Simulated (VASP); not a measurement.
# PdAu3 (Pm-3m) in VASP: further runs

The runs below take PdAu3 through single point, with r2SCAN.

Program: VASP 6.6.1. These are calculated values, not measurements. Logs are shortened: lines on timing, memory, paths and dates and some standing lists are left out, and cuts for length are marked.

## 1. The cell of the first run

Symmetry: Pm-3m, No. 221, cubic system. Conventional cell: a = 4.071 Å, b = 4.071 Å, c = 4.071 Å, α = 90.00°, β = 90.00°, γ = 90.00°. Au (site symmetry 4/mmm) has 8 Au at 2.88 Å and 4 Pd at 2.88 Å within 3.8 Å. Within 3.8 Å of Pd (site symmetry m-3m) lie 12 Au at 2.88 Å.

## 2. Single point, r2SCAN

Input file POSCAR:

```
PdAu3
1.0
    4.0710834690      0.0000000000      0.0000000000
    0.0000000000      4.0710834690      0.0000000000
    0.0000000000      0.0000000000      4.0710834690
Au Pd
3 1
Direct
    0.0000000000      0.5000000000      0.5000000000
    0.5000000000      0.0000000000      0.5000000000
    0.5000000000      0.5000000000      0.0000000000
    0.0000000000      0.0000000000      0.0000000000
```

Input file INCAR.step1:

```
SYSTEM = PdAu3
PREC     = Accurate       ! precision mode
ENCUT    = 520            ! plane-wave cutoff, eV
ISMEAR   = 0              ! smearing method
SIGMA    = 0.05           ! smearing width, eV
LREAL    = .False.        ! projectors in reciprocal space
LASPH    = .True.         ! aspherical terms in the spheres
NELM     = 60             ! most SCF steps
NBANDS   = 30             ! bands
GGA      = PE             ! functional
ALGO     = Normal         ! electronic algorithm
EDIFF    = 1E-4           ! SCF threshold, eV
LWAVE    = .True.         ! write WAVECAR
LCHARG   = .False.        ! write CHGCAR
```

Input file INCAR.step2:

```
SYSTEM = PdAu3
PREC     = Accurate       ! precision mode
ENCUT    = 520            ! plane-wave cutoff, eV
EDIFF    = 1E-7           ! SCF threshold, eV
ISMEAR   = 0              ! smearing method
SIGMA    = 0.05           ! smearing width, eV
LREAL    = .False.        ! projectors in reciprocal space
LASPH    = .True.         ! aspherical terms in the spheres
NELM     = 60             ! most SCF steps
ALGO     = Normal         ! electronic algorithm
ISIF     = 2              ! what is computed and relaxed
LWAVE    = .False.        ! write WAVECAR
LCHARG   = .True.         ! write CHGCAR
METAGGA  = R2SCAN         ! meta-GGA
LMIXTAU  = .True.       
LELF     = .True.         ! ELF
LVHAR    = .True.       
NBANDS   = 30             ! bands
ISTART   = 1
```

Input file KPOINTS:

```
regular mesh
0
Gamma
  8 8 8
  0 0 0
```

Potentials or basis: VASP PAW PBE potentials, release 64 (Au, Pd).

Command:

```
$ cat potpaw_PBE.64/Au/POTCAR potpaw_PBE.64/Pd/POTCAR > POTCAR
$ cp INCAR.step1 INCAR
$ mpirun -np 1 vasp_std > vasp.out
$ cp INCAR.step2 INCAR
$ mpirun -np 1 vasp_std > vasp.out
```

OUTCAR:

```text
SYSTEM = PdAu3
   PREC = Accurate
   ENCUT = 520
   EDIFF = 1E-7
   ISMEAR = 0
   LREAL = .False.
   LASPH = .True.
   NELM = 60
   ISIF = 2
   METAGGA = R2SCAN
   ISTART = 1

 ion  position               nearest neighbor table
   1  0.000  0.500  0.500-   2 2.88   3 2.88   4 2.88   3 2.88   4 2.88   2 2.88   4 2.88   4 2.88
                             2 2.88   3 2.88   3 2.88   2 2.88
   2  0.500  0.000  0.500-   1 2.88   3 2.88   4 2.88   3 2.88   4 2.88   1 2.88   3 2.88   3 2.88
                             1 2.88   4 2.88   4 2.88   1 2.88
   3  0.500  0.500  0.000-   1 2.88   2 2.88   4 2.88   1 2.88   2 2.88   2 2.88   4 2.88   2 2.88
                             1 2.88   4 2.88   1 2.88   4 2.88
   4  0.000  0.000  0.000-   1 2.88   2 2.88   3 2.88   1 2.88   2 2.88   1 2.88   3 2.88   1 2.88
                             2 2.88   3 2.88   2 2.88   3 2.88

  LATTYP: Found a simple cubic cell.
 ALAT       =     4.0710834690

  Lattice vectors:

 A1 = (   4.0710834690,   0.0000000000,   0.0000000000)
 A2 = (   0.0000000000,   4.0710834690,   0.0000000000)
 A3 = (   0.0000000000,   0.0000000000,   4.0710834690)

Analysis of symmetry for initial positions (statically):
=====================================================================
 Subroutine PRICEL returns:
 Original cell was already a primitive cell.

 Routine SETGRP: Setting up the symmetry group for a
 simple cubic supercell.

 Subroutine GETGRP returns: Found 48 space group operations
 (whereof 48 operations were pure point group operations)
 out of a pool of 48 trial point group operations.

The static configuration has the point symmetry O_h .

Analysis of symmetry for dynamics (positions and initial velocities):
=====================================================================
 Subroutine PRICEL returns:
 Original cell was already a primitive cell.

 Routine SETGRP: Setting up the symmetry group for a
 simple cubic supercell.

 Subroutine GETGRP returns: Found 48 space group operations
 (whereof 48 operations were pure point group operations)
 out of a pool of 48 trial point group operations.

The dynamic configuration has the point symmetry O_h .

 Subroutine INISYM returns: Found 48 space group operations
 (whereof 48 operations are pure point group operations),
 and found     1 'primitive' translations

----------------------------------------------------------------------------------------

                                     Primitive cell

  volume of cell :      67.4730
[... 93 lines left out ...]
   EDIFF  = 0.1E-06   stopping-criterion for ELM
   LREAL  =      F    real-space projection
   EDIFFG = 0.1E-05   stopping-criterion for IOM
   NSW    =      0    number of steps for IOM
   IBRION =     -1    ionic relax: 0-MD 1-quasi-New 2-CG
   NFREE  =      0    steps in history (QN), initial steepest desc. (CG)
   ISIF   =      2    stress and relaxation
   ISYM   =      2    0-nonsym 1-usesym 2-fastsym
   POTIM  = 0.5000    time-step for ionic-motion
   TEBEG  =    0.0;   TEEND  =   0.0 temperature during run
   PSTRESS=    0.0 pullay stress
   NELECT =      43.0000    total number of electrons
   NUPDOWN=      -1.0000    fix difference up-down
   EMIN   =  10.00;   EMAX   =-10.00  energy-range for DOS
   EFERMI =   0.00;   METHOD = LEGACY
   ISMEAR =     0;   SIGMA  =   0.05  broadening in eV -4-tet -1-fermi 0-gaus
   EFERMI_NEDOS =   21; number of points for ismear=-14 and -15
   IALGO  =     38    algorithm
   IMIX   =      4    mixing-type and parameters
     AMIX     =   0.40;   BMIX     =  1.00
     AMIX_MAG =   1.60;   BMIX_MAG =  1.00
  volume/ion in A,a.u.               =      16.87       113.83
  Fermi-wavevector in a.u.,A,eV,Ry     =   1.408816  2.662276 27.004338  1.984763
  Thomas-Fermi vector in A             =   2.530935
   LORBIT       =      0    0 simple, 1 ext, 2 COOP (PROOUT), +10 PAW based schemes
   METAGGA = R2SCAN    functional components
   LHFCALC =     F    Hartree Fock is set to
   AEXX    =    0.0000 exact exchange contribution
   IVDW    =     0    specifies the selected vdW correction
   LEPSILON=     F    determine dielectric tensor
   LRPA    =     F    only Hartree local field effects (RPA)
 non-spin polarized calculation
 Gauss-broadening in eV      SIGMA  =   0.05
  energy-cutoff  :      520.00
  volume of cell :       67.47
 maximum number of plane-waves:      1856
   NGX = 15   NGY = 15   NGZ = 15

 number of electron      42.9999990 magnetization

 Free energy of the ion-electron system (eV)
  ---------------------------------------------------
  ext. energy  EPLUGINS =         0.00000000
  ---------------------------------------------------
  free energy    TOTEN  =      -175.08505904 eV

  energy without entropy =     -175.08409560  energy(sigma->0) =     -175.08457732

 E-fermi :   8.6893     XC(G=0): -13.5455

 val. band max:        8.6330929014   @ k =   0.3750   0.2500   0.1250
 cond. band min:       8.7566016904   @ k =   0.2500   0.1250   0.0000
 fundamental gap:      0.1235087890
 Fermi energy:         8.6893107306

 k-point     1 :       0.0000    0.0000    0.0000
  band No.  band energies     occupation
      1      -0.3590      2.00000
      2       1.9858      2.00000
      3       2.3789      2.00000
      4       2.3789      2.00000
      5       2.4255      2.00000
      6       2.4255      2.00000
[... 781 lines left out ...]
     29      20.6674      0.00000
     30      21.1215      0.00000

 [... further k-points ...]

------------------------ aborting loop because EDIFF is reached ----------------------------------------

  FORCE on cell =-STRESS in cart. coord.  units (eV):
  Direction    XX          YY          ZZ          XY          YZ          ZX
  --------------------------------------------------------------------------------------
  -------------------------------------------------------------------------------------
  Total        0.0321162      0.0321162      0.0321162     -0.0000000      0.0000000      0.0000000
  in kB        0.7626139      0.7626139      0.7626139     -0.0000000      0.0000000      0.0000000
  external PRESSURE =       0.7626139 kB  Pullay stress =       0.0000000 kB

 VOLUME and BASIS-vectors are now :
 -----------------------------------------------------------------------------
  energy-cutoff  :      520.00
  volume of cell :       67.47
      direct lattice vectors                 reciprocal lattice vectors
     4.071083469  0.000000000  0.000000000     0.245634856  0.000000000  0.000000000
     0.000000000  4.071083469  0.000000000     0.000000000  0.245634856  0.000000000
     0.000000000  0.000000000  4.071083469     0.000000000  0.000000000  0.245634856

 POSITION                                       TOTAL-FORCE (eV/Angst)
 -----------------------------------------------------------------------------------
      0.00000      2.03554      2.03554         0.000000      0.000000      0.000000
      2.03554      0.00000      2.03554         0.000000      0.000000      0.000000
      2.03554      2.03554      0.00000         0.000000      0.000000      0.000000
      0.00000      0.00000      0.00000         0.000000      0.000000      0.000000
 -----------------------------------------------------------------------------------
    total drift:                                0.000000      0.000000     -0.000000

  FREE ENERGIE OF THE ION-ELECTRON SYSTEM (eV)
  ---------------------------------------------------
  free  energy   TOTEN  =      -175.0850590442 eV

  energy  without entropy=     -175.0840955999  energy(sigma->0) =     -175.08457732
```

Run time: 4.1 min. Hardware: 1 thread of Intel Xeon 8259CL, shared host; peak memory 0.21 GiB.

Results:

* Free energy: -175.0851 eV
* Pressure: 0.1 GPa
* Band gap on the k mesh: zero (an odd number of electrons rules out a gap without spin polarisation)

Caveat: the PAW data sets were made with another functional, which shifts forces and pressure a little; spin-orbit coupling is left out, which moves the levels of the heavy elements.

## 3. Single point, r2SCAN

POSCAR is that of step 2.

Input file INCAR.step1:

```
  PREC = Accurate
  ENCUT = 520
  ISMEAR = 0
  SIGMA = 0.05
  LREAL = False
  LASPH = True
  NELM = 80
  NBANDS = 30
  GGA = PE
  ALGO = Normal
  EDIFF = 1E-4
  LWAVE = True
  LCHARG = False
```

Input file INCAR.step2:

```
  PREC = Accurate
  ENCUT = 520
  EDIFF = 1E-6
  ISMEAR = 0
  SIGMA = 0.05
  LREAL = False
  LASPH = True
  NELM = 80
  ALGO = Normal
  ISIF = 2
  LWAVE = False
  LCHARG = False
  METAGGA = R2SCAN
  LMIXTAU = True
  NBANDS = 30
  ISTART = 1
```

Input file KPOINTS:

```
Automatic mesh
0
Gamma
  8 8 8
```

Potentials or basis: VASP PAW PBE potentials, release 64 (Au, Pd).

Command:

```
$ cat potpaw_PBE.64/Au/POTCAR potpaw_PBE.64/Pd/POTCAR > POTCAR
$ cp INCAR.step1 INCAR
$ mpirun -np 1 vasp_std > vasp.out
$ cp INCAR.step2 INCAR
$ mpirun -np 1 vasp_std > vasp.out
```

Run time: 4.5 min. Hardware: 1 thread of Intel Xeon 8259CL, shared host; peak memory 0.21 GiB.

It converged, with:

```yaml
Free_energy: -175.0851 eV
Pressure: 0.1 GPa
Band_gap_on_the_k_mesh: zero (an odd number of electrons rules out a gap without spin polarisation)
```

Levels at points of the mesh, in eV from the Fermi level:
```tsv
k point	band 18	band 19	band 20	band 21	band 22	band 23	band 24	band 25
(0.00, 0.00, 0.00)	-0.79	-0.30	-0.30	-0.30	2.08	2.08	2.08	6.62
(0.50, 0.00, 0.00)	-1.87	-1.41	-1.35	-1.22	-0.31	5.61	7.15	7.15
(0.50, 0.50, 0.00)	-1.63	-1.63	-1.63	0.27	0.27	0.87	1.44	9.52
(0.50, 0.50, 0.50)	-0.83	-0.68	-0.68	-0.35	0.21	0.21	0.21	3.83
```

Caveat: the PAW data sets were made with another functional, which shifts forces and pressure a little; spin-orbit coupling is left out, which moves the levels of the heavy elements.

The gap in the log of VASP goes by the Fermi energy; the results here count the filled bands.